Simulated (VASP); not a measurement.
# SrTiO3 (Tausonite) (Pm-3m) in VASP: phonons with PBE+D3(BJ)

Aim: the phonons of SrTiO3 (Tausonite) with PBE+D3(BJ).

Everything below comes from runs of VASP 6.6.1. Logs are shortened: lines on timing, memory, paths and dates and some standing lists are left out, and cuts for length are marked.

**1. The cell of the first run**

The structure is cubic, space group Pm-3m (No. 221). Conventional cell: a = 3.910 Å, b = 3.910 Å, c = 3.910 Å, α = 90.00°, β = 90.00°, γ = 90.00°. Sr (site symmetry m-3m) has 12 O at 2.76 Å and 8 Ti at 3.39 Å within 3.6 Å. Ti (site symmetry m-3m) has 6 O at 1.95 Å within 2.6 Å. Within 2.6 Å of O (site symmetry 4/mmm) lie 2 Ti at 1.95 Å.

**2. Phonons, PBE+D3(BJ)**

INCAR reads:

```
PREC = Accurate
ENCUT = 520
EDIFF = 1E-8
ISMEAR = 0
SIGMA = 0.01
LREAL = False
LASPH = True
NELM = 80
ALGO = Normal
ISIF = 2
LWAVE = False
LCHARG = False
GGA = PE
IVDW = 12
IBRION = 6
NFREE = 2
POTIM = 0.015
NSW = 1
```

KPOINTS reads:

```
regular mesh
0
Gamma
  6 6 6
```

POSCAR reads:

```
SrTiO3
1.0
    3.9098053829      0.0000000000      0.0000000000
    0.0000000000      3.9098053829      0.0000000000
    0.0000000000      0.0000000000      3.9098053829
Sr Ti O
1 1 3
Direct
    0.5000000000      0.5000000000      0.5000000000
    0.0000000000      0.0000000000      0.0000000000
    0.5000000000      0.0000000000      0.0000000000
    0.0000000000      0.5000000000      0.0000000000
    0.0000000000      0.0000000000      0.5000000000
```

Potentials or basis: VASP PAW PBE potentials, release 64 (Sr_sv, Ti_sv, O).

Started as:

```console
> cat potpaw_PBE.64/Sr_sv/POTCAR potpaw_PBE.64/Ti_sv/POTCAR potpaw_PBE.64/O/POTCAR > POTCAR
> mpirun -np 1 vasp_std > vasp.out
```

OUTCAR:

```text
PREC = Accurate
   ENCUT = 520
   EDIFF = 1E-8
   ISMEAR = 0
   LREAL = False
   LASPH = True
   NELM = 80
   ISIF = 2
   GGA = PE
   IVDW = 12
   IBRION = 6
   NFREE = 2
   POTIM = 0.015
   NSW = 1
 IVDW          = 12

 ion  position               nearest neighbor table
   1  0.500  0.500  0.500-   3 2.76   4 2.76   5 2.76   3 2.76   4 2.76   3 2.76   5 2.76   3 2.76
                             4 2.76   5 2.76   4 2.76   5 2.76   2 3.39   2 3.39   2 3.39   2 3.39
   2  0.000  0.000  0.000-   3 1.95   4 1.95   5 1.95   5 1.95   4 1.95   3 1.95   1 3.39   1 3.39
                             1 3.39   1 3.39   1 3.39   1 3.39   1 3.39   1 3.39
   3  0.500  0.000  0.000-   2 1.95   2 1.95   1 2.76   1 2.76   1 2.76   1 2.76
   4  0.000  0.500  0.000-   2 1.95   2 1.95   1 2.76   1 2.76   1 2.76   1 2.76
   5  0.000  0.000  0.500-   2 1.95   2 1.95   1 2.76   1 2.76   1 2.76   1 2.76

  LATTYP: Found a simple cubic cell.
 ALAT       =     3.9098053829

  Lattice vectors:

 A1 = (   3.9098053829,   0.0000000000,   0.0000000000)
 A2 = (   0.0000000000,   3.9098053829,   0.0000000000)
 A3 = (   0.0000000000,   0.0000000000,   3.9098053829)

Analysis of symmetry for initial positions (statically):
=====================================================================
 Subroutine PRICEL returns:
 Original cell was already a primitive cell.

 Routine SETGRP: Setting up the symmetry group for a
 simple cubic supercell.

 Subroutine GETGRP returns: Found 48 space group operations
 (whereof 48 operations were pure point group operations)
 out of a pool of 48 trial point group operations.

The static configuration has the point symmetry O_h .

Analysis of symmetry for dynamics (positions and initial velocities):
=====================================================================
 Subroutine PRICEL returns:
 Original cell was already a primitive cell.

 Routine SETGRP: Setting up the symmetry group for a
 simple cubic supercell.

 Subroutine GETGRP returns: Found 48 space group operations
 (whereof 48 operations were pure point group operations)
 out of a pool of 48 trial point group operations.

The dynamic configuration has the point symmetry O_h .

 Subroutine INISYM returns: Found 48 space group operations
 (whereof 48 operations are pure point group operations),
[... 138 lines left out ...]

 number of electron      40.0000002 magnetization

 Free energy of the ion-electron system (eV)
  ---------------------------------------------------
  ext. energy  EPLUGINS =         0.00000000
  ---------------------------------------------------
  free energy    TOTEN  =       -40.08266029 eV

  energy without entropy =      -40.08266029  energy(sigma->0) =      -40.08266029

------------------------ aborting loop because EDIFF is reached ----------------------------------------

 Edisp (eV)   -1.32248

 E8    (eV) :    -0.5793
[... 335 lines left out ...]
--------------------------------------- Ionic step        9  -------------------------------------------

 number of electron      40.0000002 magnetization

 Free energy of the ion-electron system (eV)
  ---------------------------------------------------
  ext. energy  EPLUGINS =         0.00000000
  ---------------------------------------------------
  free energy    TOTEN  =       -40.08219709 eV

  energy without entropy =      -40.08219709  energy(sigma->0) =      -40.08219709

 E-fermi :   4.2105     XC(G=0): -11.2514

 val. band max:        4.1354806715   @ k =   0.5000   0.5000   0.5000
 cond. band min:       5.9835150767   @ k =   0.0000   0.0000   0.0000
 fundamental gap:      1.8480344052
 Fermi energy:         4.2105070378

 k-point     1 :       0.0000    0.0000    0.0000
  band No.  band energies     occupation
      1     -52.3458      2.00000
      2     -28.6657      2.00000
      3     -28.5896      2.00000
      4     -28.5895      2.00000
      5     -28.5895      2.00000
      6     -13.2798      2.00000
[... 637 lines left out ...]
     23       7.4775      0.00000
     24       8.4260      0.00000

 [... further k-points ...]

------------------------ aborting loop because EDIFF is reached ----------------------------------------

 Edisp (eV)   -1.32248

 E8    (eV) :    -0.5793
[... 28 lines left out ...]
  FREE ENERGIE OF THE ION-ELECTRON SYSTEM (eV)
  ---------------------------------------------------
  free  energy   TOTEN  =       -41.4046748011 eV

  energy  without entropy=      -41.4046748011  energy(sigma->0) =      -41.40467480

 INTERNAL STRAIN TENSORS FROM DISPLACED ATOMS
 ============================================

 INTERNAL STRAIN TENSOR FOR ION    1 for displacements in x,y,z  (eV/Angst):
          X           Y           Z          XY          YZ          ZX
  --------------------------------------------------------------------------------
  x     0.00000     0.00000     0.00000     0.00000     0.00000     0.00000
  y     0.00000     0.00000     0.00000     0.00000     0.00000     0.00000
  z     0.00000     0.00000     0.00000     0.00000     0.00000     0.00000

 INTERNAL STRAIN TENSOR FOR ION    5 for displacements in x,y,z  (eV/Angst):
          X           Y           Z          XY          YZ          ZX
  --------------------------------------------------------------------------------
  x     0.00000     0.00000     0.00000     0.00000     0.00000     0.00000
  y     0.00000     0.00000     0.00000     0.00000     0.00000     0.00000
  z     0.00000     0.00000     0.00000     0.00000     0.00000     0.00000

 Eigenvectors and eigenvalues of the dynamical matrix
 ----------------------------------------------------

   1 f  =   15.996774 THz   100.510693 2PiTHz  533.594931 cm-1    66.157310 meV
             X         Y         Z           dx          dy          dz
      1.954903  1.954903  1.954903     0.028911   -0.000148   -0.000000
      0.000000  0.000000  0.000000    -0.011176    0.000057   -0.000000
      1.954903  0.000000  0.000000    -0.831818   -0.002007    0.000000
      0.000000  1.954903  0.000000     0.391849    0.004260   -0.000000
      0.000000  0.000000  1.954903     0.391849   -0.002007   -0.000000
[... 105 lines left out ...]
  15 f/i=    2.368465 THz    14.881504 2PiTHz   79.003485 cm-1     9.795179 meV
             X         Y         Z           dx          dy          dz
      1.954903  1.954903  1.954903     0.211119    0.063722    0.002695
      0.000000  0.000000  0.000000     0.495641    0.149599    0.006326
      1.954903  0.000000  0.000000    -0.438245   -0.140614   -0.005946
      0.000000  1.954903  0.000000    -0.465875   -0.132275   -0.005946
      0.000000  0.000000  1.954903    -0.465875   -0.140614   -0.005594

 ELASTIC MODULI CONTR FROM IONIC RELAXATION (kBar)
 Direction    XX          YY          ZZ          XY          YZ          ZX
 --------------------------------------------------------------------------------
 XX           0.0000      0.0000      0.0000      0.0000      0.0000      0.0000
 YY           0.0000      0.0000      0.0000      0.0000      0.0000      0.0000
 ZZ           0.0000      0.0000      0.0000      0.0000      0.0000      0.0000
 XY           0.0000      0.0000      0.0000      0.0000      0.0000      0.0000
 YZ           0.0000      0.0000      0.0000      0.0000      0.0000      0.0000
 ZX           0.0000      0.0000      0.0000      0.0000      0.0000      0.0000
 --------------------------------------------------------------------------------
```

It took 5.4 min on 1 thread of Intel Xeon Platinum 8375C at 2.90GHz (Ice Lake), shared host; peak memory 0.29 GiB.

What came out:

```yaml
Highest_phonon_frequency_at_Γ_LO-TO_splitting_left_out: 534 cm⁻¹
Most_unstable_mode: 79i cm⁻¹
Dispersion_energy_per_atom: -0.264 eV
```

Phonon frequencies in cm⁻¹ (negative: imaginary):
```
              q point                                            frequencies
(0.000, 0.000, 0.000)  -79 -79 -79 0 0 0 158 158 158 233 233 233 534 534 534
```

Caveat: some modes are imaginary.
